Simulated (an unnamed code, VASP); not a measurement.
**Cross-check of Sc2Si2O7 between VASP and the unnamed code**

One calculation is typed for both programs; each brings its own data sets. How far apart do they land? The cell is taken from a series of runs on this material, whose earlier steps may have relaxed, scaled, displaced or heated it; both programs get it as it stands.

Calculated with the unnamed code; plane waves, with VASP 6.6.1 beside it; PBEsol.

**1. The structure**

The structure is monoclinic, space group C2/m (No. 12). Conventional cell: a = 6.503 Å, b = 8.498 Å, c = 4.682 Å, α = 90.00°, β = 102.77°, γ = 90.00°. Sc has 6 O at 2.08 to 2.19 Å nearest. Si has 4 O at 1.61 to 1.63 Å nearest. Nearest to O lie 1 Si at 1.63 Å and 2 Sc at 2.08 to 2.19 Å. O has 2 Si at 1.61 Å nearest. Nearest to O lie 1 Si at 1.63 Å and 2 Sc at 2.10 Å. Farther neighbours and most contacts between anions are not listed.

**2. The unnamed code: relaxation of cell and atoms, PBEsol**

The unnamed code runs on its default PAW (the set named soft_2) files.

The relaxed volume is the usual yardstick between codes: in a stiff, nearly cubic crystal its relative difference is about their pressure difference at one cell divided by the bulk modulus.

input.yaml reads:

```yaml
crystal:
  lattice:
    - [3.2515, -4.249, 0.0]
    - [3.2515, 4.249, 0.0]
    - [-1.0348993554, 0.0, 4.5661917748]
  atoms:
    - { symbol: Sc, position: [0.69056, 0.30944, 0.0] }
    - { symbol: Sc, position: [0.30944, 0.69056, 0.0] }
    - { symbol: Si, position: [0.22379, 0.22379, 0.40844] }
    - { symbol: Si, position: [0.77621, 0.77621, 0.59156] }
    - { symbol: O, position: [0.0782, 0.3934, 0.2137] }
    - { symbol: O, position: [0.6066, 0.9218, 0.7863] }
    - { symbol: O, position: [0.9218, 0.6066, 0.7863] }
    - { symbol: O, position: [0.3934, 0.0782, 0.2137] }
    - { symbol: O, position: [0.0, 0.0, 0.5] }
    - { symbol: O, position: [0.3934, 0.3934, 0.7208] }
    - { symbol: O, position: [0.6066, 0.6066, 0.2792] }
kpoints:
  mp_grid: { grid: [4, 4, 4] }
hamiltonian:
  xc: pbesol
scf:
  occupations: { method: gaussian, width: 0.02 }
output:
  forces: true
  stress: true
  eigenvalues: true
relax:
  adjacent_minimum: "off"
  f_tol: 0.005
  max_steps: 60
  cell: { stress_tol: 0.03 }
```

On the command line:

```
$ dft run input.yaml --threads 4 --pin off --max-ram 16384MiB --backend cpu --events-out ev --progress --plain --runs-dir out
```

Numbers of over 12 decimals in the logs are rounded to 6 here.

The program printed:

```text
Engine: dft, aarch64-unknown-linux-gnu
Pseudopotentials: kind: paw
Pseudopotential: Sc, paw, valence charge 11, recommended cutoff 420 eV (normal), Sc.paw
Pseudopotential: Si, paw, valence charge 4, recommended cutoff 420 eV (normal), Si.paw
Pseudopotential: O, paw, valence charge 6, recommended cutoff 420 eV (normal), O.paw
Functional definition: PBEsol
  exchange = pbesol_x
  correlation = pbesol_c
Crystal: 11 atoms, lattice volume = 126.170 Å³
Basis set: ecut = 420 eV, 2437 PW (Γ), exchange–correlation on 72×72×64 points (8 copies of the dense FFT grid, shifted against one another)
Bands: 47, of which v1, the nominal top of the filled ones, is band 36 counted from 1 (35 counted from 0)
Symmetry: 4 space group operations
Space group: C2/m (ITA 12), of the structure as read, at distance tolerance 5.0e-5 Å
k-points: 24 of 64
Non-local potential: Sc, projectors of the file, l = 0: 3, l = 1: 2, l = 2: 3, l = 3: 1
Non-local potential: Si, projectors of the file, l = 0: 2, l = 1: 2, l = 2: 2
Non-local potential: O, projectors of the file, l = 0: 2, l = 1: 2, l = 2: 1
PAW form: soft (Blöchl's): semilocal exchange-correlation on the pseudo side does not see the compensation charge
PAW frozen core: Sc, regenerated for the run's functional, and the local potential with it (the file was generated under x = pbe(κ = 0.804, μ = 0.219515), c = pbe(β = 0.066725))
PAW frozen core: Si, regenerated for the run's functional, and the local potential with it (the file was generated under x = pbe(κ = 0.804, μ = 0.219515), c = pbe(β = 0.066725))
PAW frozen core: O, regenerated for the run's functional, and the local potential with it (the file was generated under x = pbe(κ = 0.804, μ = 0.219515), c = pbe(β = 0.066725))
PAW one-centre angular grid: Sc, 590 points (default); XC on 64 Gauss nodes
PAW one-centre angular grid: Si, 110 points (default); XC on 64 Gauss nodes
PAW one-centre angular grid: O, 110 points (default); XC on 64 Gauss nodes
Initial density: superposition of atomic densities (neutral atoms: chi_scale 0, normalization atom), corrected by the library's trained network
Initial wavefunctions: pseudopotential atomic-orbital guess
Functional: x = pbesol(κ = 0.804, μ = 0.123457), c = pbesol(β = 0.046)
SCF iter   1: F=—  HF=-9409.453901 eV  |F-HF|=—  |Δ(HF+E_count)|=         —  Δρ=1.42e-2  dr2=2.04e-1  ethr=1.77e-3  ⟨swp⟩=7.1  Hψ=4962  notcnv=0
preconditioner: auto → Resta (q_TF=auto, 2.485 Å⁻¹)  ε∞=4.0  [insulator: Δε(μ)=4.199 eV  Ē_g=15.814 eV  σ=0.020 eV  W_gap=1.00  n_scr=32 (ndim 8)  ℏωp=27.3 eV  f_vac=0.048  D(μ)=0.00/eV (n_scr^D=0)  ε∞_Penn≈4.0]
SCF iter   2: F=—  HF=-9409.399989 eV  |F-HF|=—  |Δ(HF+E_count)|=   5.39e-2  Δρ=3.12e-3  dr2=8.52e-3  ethr=2.83e-4  ⟨swp⟩=2.0  Hψ=1971  notcnv=0  defer=119
SCF iter   3: F=—  HF=-9409.398440 eV  |F-HF|=—  |Δ(HF+E_count)|=   1.55e-3  Δρ=1.23e-3  dr2=1.42e-3  ethr=1.18e-5  ⟨swp⟩=2.0  Hψ=1647  notcnv=0  defer=119
SCF iter   4: F=—  HF=-9409.398503 eV  |F-HF|=—  |Δ(HF+E_count)|=   6.34e-5  Δρ=4.46e-4  dr2=2.08e-4  ethr=1.98e-6  ⟨swp⟩=2.0  Hψ=1970  notcnv=0  defer=119
SCF iter   5: F=—  HF=-9409.398530 eV  |F-HF|=—  |Δ(HF+E_count)|=   2.70e-5  Δρ=1.48e-4  dr2=2.62e-5  ethr=2.89e-7  ⟨swp⟩=2.0  Hψ=1680  notcnv=0  defer=119
SCF iter   6: F=—  HF=-9409.398279 eV  |F-HF|=—  |Δ(HF+E_count)|=   2.51e-4  Δρ=3.74e-5  dr2=1.63e-6  ethr=3.64e-8  ⟨swp⟩=2.0  Hψ=1520  notcnv=0  defer=119
SCF iter   7: F=—  HF=-9409.398281 eV  |F-HF|=—  |Δ(HF+E_count)|=   2.02e-6  Δρ=3.12e-5  dr2=9.83e-7  ethr=2.27e-9  ⟨swp⟩=2.0  Hψ=1681  notcnv=0  defer=119
SCF iter   8: F=-9409.398281 eV  HF=-9409.398281 eV  |F-HF|=1.03e-8  |Δ(HF+E_count)|=   2.01e-8  Δρ=5.05e-6  dr2=3.27e-8  ethr=1.39e-10  ⟨swp⟩=9.0  Hψ=5321  notcnv=0
SCF 1 converged in 8 iterations: F = -9409.398281 eV  dr2 = 3.27e-8
  greatest PAW one-centre occupation: 0.998 electrons in one spin orbital (limit 2), on the Sc atom at site 1 (counted from 0), in its partial waves of l = 0
relax step   1: F+E_penalty+E_count = -9409.39828112 eV  Δ(F+E_penalty+E_count) = +0.000e0 eV  max|allowed force component| = 4.436e-1 eV/Å  Δτ_max = 0.0000 Å  P = +0.842 GPa  Ω = 126.170 Å³  (8 SCF iters, dr2 threshold 1.00e-7 eV, accepted)
[...]
relax step   5: F+E_penalty+E_count = -9409.42309639 eV  Δ(F+E_penalty+E_count) = -3.343e-4 eV  max|allowed force component| = 6.301e-3 eV/Å  Δτ_max = 0.0018 Å  P = +0.026 GPa  Ω = 125.975 Å³  energy of the carried Pulay correction = +8.289e-4 eV  (5 SCF iters, dr2 threshold 5.15e-8 eV, accepted)
[...]
relax step   6: F+E_penalty+E_count = -9409.42304515 eV  Δ(F+E_penalty+E_count) = +5.123e-5 eV  max|allowed force component| = 1.173e-3 eV/Å  Δτ_max = 0.0004 Å  P = -0.000 GPa  Ω = 125.989 Å³  energy of the carried Pulay correction = +7.668e-4 eV  (4 SCF iters, dr2 threshold 9.65e-9 eV, accepted)
[...]
relax step   7: F+E_penalty+E_count = -9409.42228263 eV  Δ(F+E_penalty+E_count) = +7.625e-4 eV  max|allowed force component| = 1.147e-3 eV/Å  Δτ_max = 0.0000 Å  P = -0.009 GPa  Ω = 125.989 Å³  stress off target by 2.43e-2 GPa  SCF on the basis re-selected at this cell (its energy is not comparable with the rows above)  (6 SCF iters)
basis re-selected at this cell: Δ(F+E_penalty+E_count) = +7.625e-4 eV, ΔP = -0.009 GPa vs the last step (what re-selecting the basis moved, of the pressure what is left beyond the Pulay correction that the steps carried, after the strain that the cell walked since its last selection, with what the two solves' SCF thresholds leave and, on support functions, any second-order correction that the steps lacked; it is no m [...]
SCF converged after 6 iterations
Free energy (F): -9409.422283 eV
Harris-Foulkes:  -9409.422283 eV  (|F-HF|=1.82e-12)
Internal energy: -9409.422283 eV  (E = F + TS)
E sigma→0 (E₀):  -9409.422283 eV
Fermi energy:    8.348091 eV
--- Per-component energies (eV) ---
  E_band       = -409.572957
  E_kinetic    = 1855.414201
  E_local      = -4508.709847  (includes V_loc(G=0)·N_el)
  E_nonlocal   = 544.426987
  E_hartree    = 1600.949361
  E_xc         = -834.329279
  E_vxc        = -1016.280085  (∫ρ·V_xc dr)
  E_paw        = -3929.325499  (= ΣΔE_a)
  E_vpaw       = -486.340669  (= ΣTr[D̂ρ^β])
  E_aug_tail   = 0.017709  (compensation charges beyond the density's cutoff)
  E_ewald      = -4138.434102
  E_core_change = 0.568187  (= ΣΔE_core)
  E_smearing   = -0.000000  (= −TS)
  E_closure    = 0.000000  (closes the sum)
  Σ components = -9409.422283   (vs F -9409.422283, Δ=0.00e0)
--- Forces (eV/Å), atoms counted from 1 ---
  atom   1  Sc    -0.00000000    -0.00045063    -0.00000000
  atom   2  Sc     0.00000000     0.00045063     0.00000000
  atom   3  Si     0.00027498     0.00000000    -0.00048375
  atom   4  Si    -0.00027498    -0.00000000     0.00048375
  atom   5  O     -0.00011125    -0.00047428    -0.00032884
  atom   6  O      0.00011125    -0.00047428     0.00032884
  atom   7  O      0.00011125     0.00047428     0.00032884
  atom   8  O     -0.00011125     0.00047428    -0.00032884
  atom   9  O     -0.00000000     0.00000000    -0.00000000
  atom  10  O     -0.00026284    -0.00000000     0.00114707
  atom  11  O      0.00026284     0.00000000    -0.00114707
  max |Σ_I F_I| component: 5.42e-20 eV/Å
--- Stress (GPa, compression-positive) ---
       -0.023015      -0.000000      -0.004607
       -0.000000      -0.024255      -0.000000
       -0.004611      -0.000000       0.018900
  P = ⅓ Tr σ = -0.0095 GPa (-0.095 kbar)
--- Band table (eV; the first three rows and the last of 24) ---
  k-point 0: bands = [... 32 lower, 5.2064, 5.5480, 5.6299, 6.1343, 11.0465, 11.1726, 11.4589, 11.5622, ... 7 higher]
  k-point 1: bands = [... 32 lower, 5.1462, 5.5981, 5.8434, 6.0445, 11.2515, 11.2764, 11.4144, 11.4576, ... 7 higher]
  k-point 2: bands = [... 32 lower, 5.3863, 5.3972, 6.0284, 6.0414, 11.2623, 11.3029, 11.4393, 11.5454, ... 7 higher]
  k-point 23: bands = [... 32 lower, 5.4487, 5.6441, 5.7602, 5.9465, 10.9011, 11.1101, 11.5818, 11.6854, ... 7 higher]
--- Relaxed structure (6 steps of the walk, 6 accepted, 1 SCFs on fresh bases) ---
  F+E_penalty+E_count = -9409.42228263 eV   max|allowed force component| = 1.147e-3 eV/Å   (the final SCF, on the basis selected at the relaxed cell)
  cell:  # Å, volume = 125.9893 Å³
    - [3.239995, -4.244914, 0.000627804]
    - [3.239995, 4.244914, 0.000627804]
    - [-1.030356, 0.0, 4.580065]
  atoms:
    - { symbol: Sc, position: [0.690447, 0.309553, 0.0] }
    - { symbol: Sc, position: [0.309553, 0.690447, 0.0] }
    - { symbol: Si, position: [0.226075, 0.226075, 0.407266] }
    - { symbol: Si, position: [0.773925, 0.773925, 0.592734] }
    - { symbol: O, position: [0.077595, 0.395231, 0.211853] }
    - { symbol: O, position: [0.604769, 0.922405, 0.788147] }
    - { symbol: O, position: [0.922405, 0.604769, 0.788147] }
    - { symbol: O, position: [0.395231, 0.077595, 0.211853] }
    - { symbol: O, position: [1.3877787807814457e-17, 1.3877787807814457e-17, 0.5] }
    - { symbol: O, position: [0.396912, 0.396912, 0.721417] }
    - { symbol: O, position: [0.603088, 0.603088, 0.278583] }
```

It took 14 s on 4 threads of Arm Neoverse V2, shared host; peak memory 0.53 GiB.

Reading the cycles: dr2 is the Hartree energy of the density residual (eV), the measure of convergence; HF is the Harris–Foulkes estimate of the energy, which meets the free energy F at convergence.

(Continued in part 2 of 2.)

[Lines on the potential files, build, host, timing and source positions are cut from VASP's logs without a mark.]

[Logs are printed without paths, hosts, clocks, repeated set-up lines and the standing remarks that a program may print on its own settings, such as how far it seeks lower states.]

[Hosts, paths, dates, database ids (printed as entryN), source tags and the programs' standing remarks are cut or masked in the printed files.]

[VASP runs that did not converge can be left out without a line of their own.]
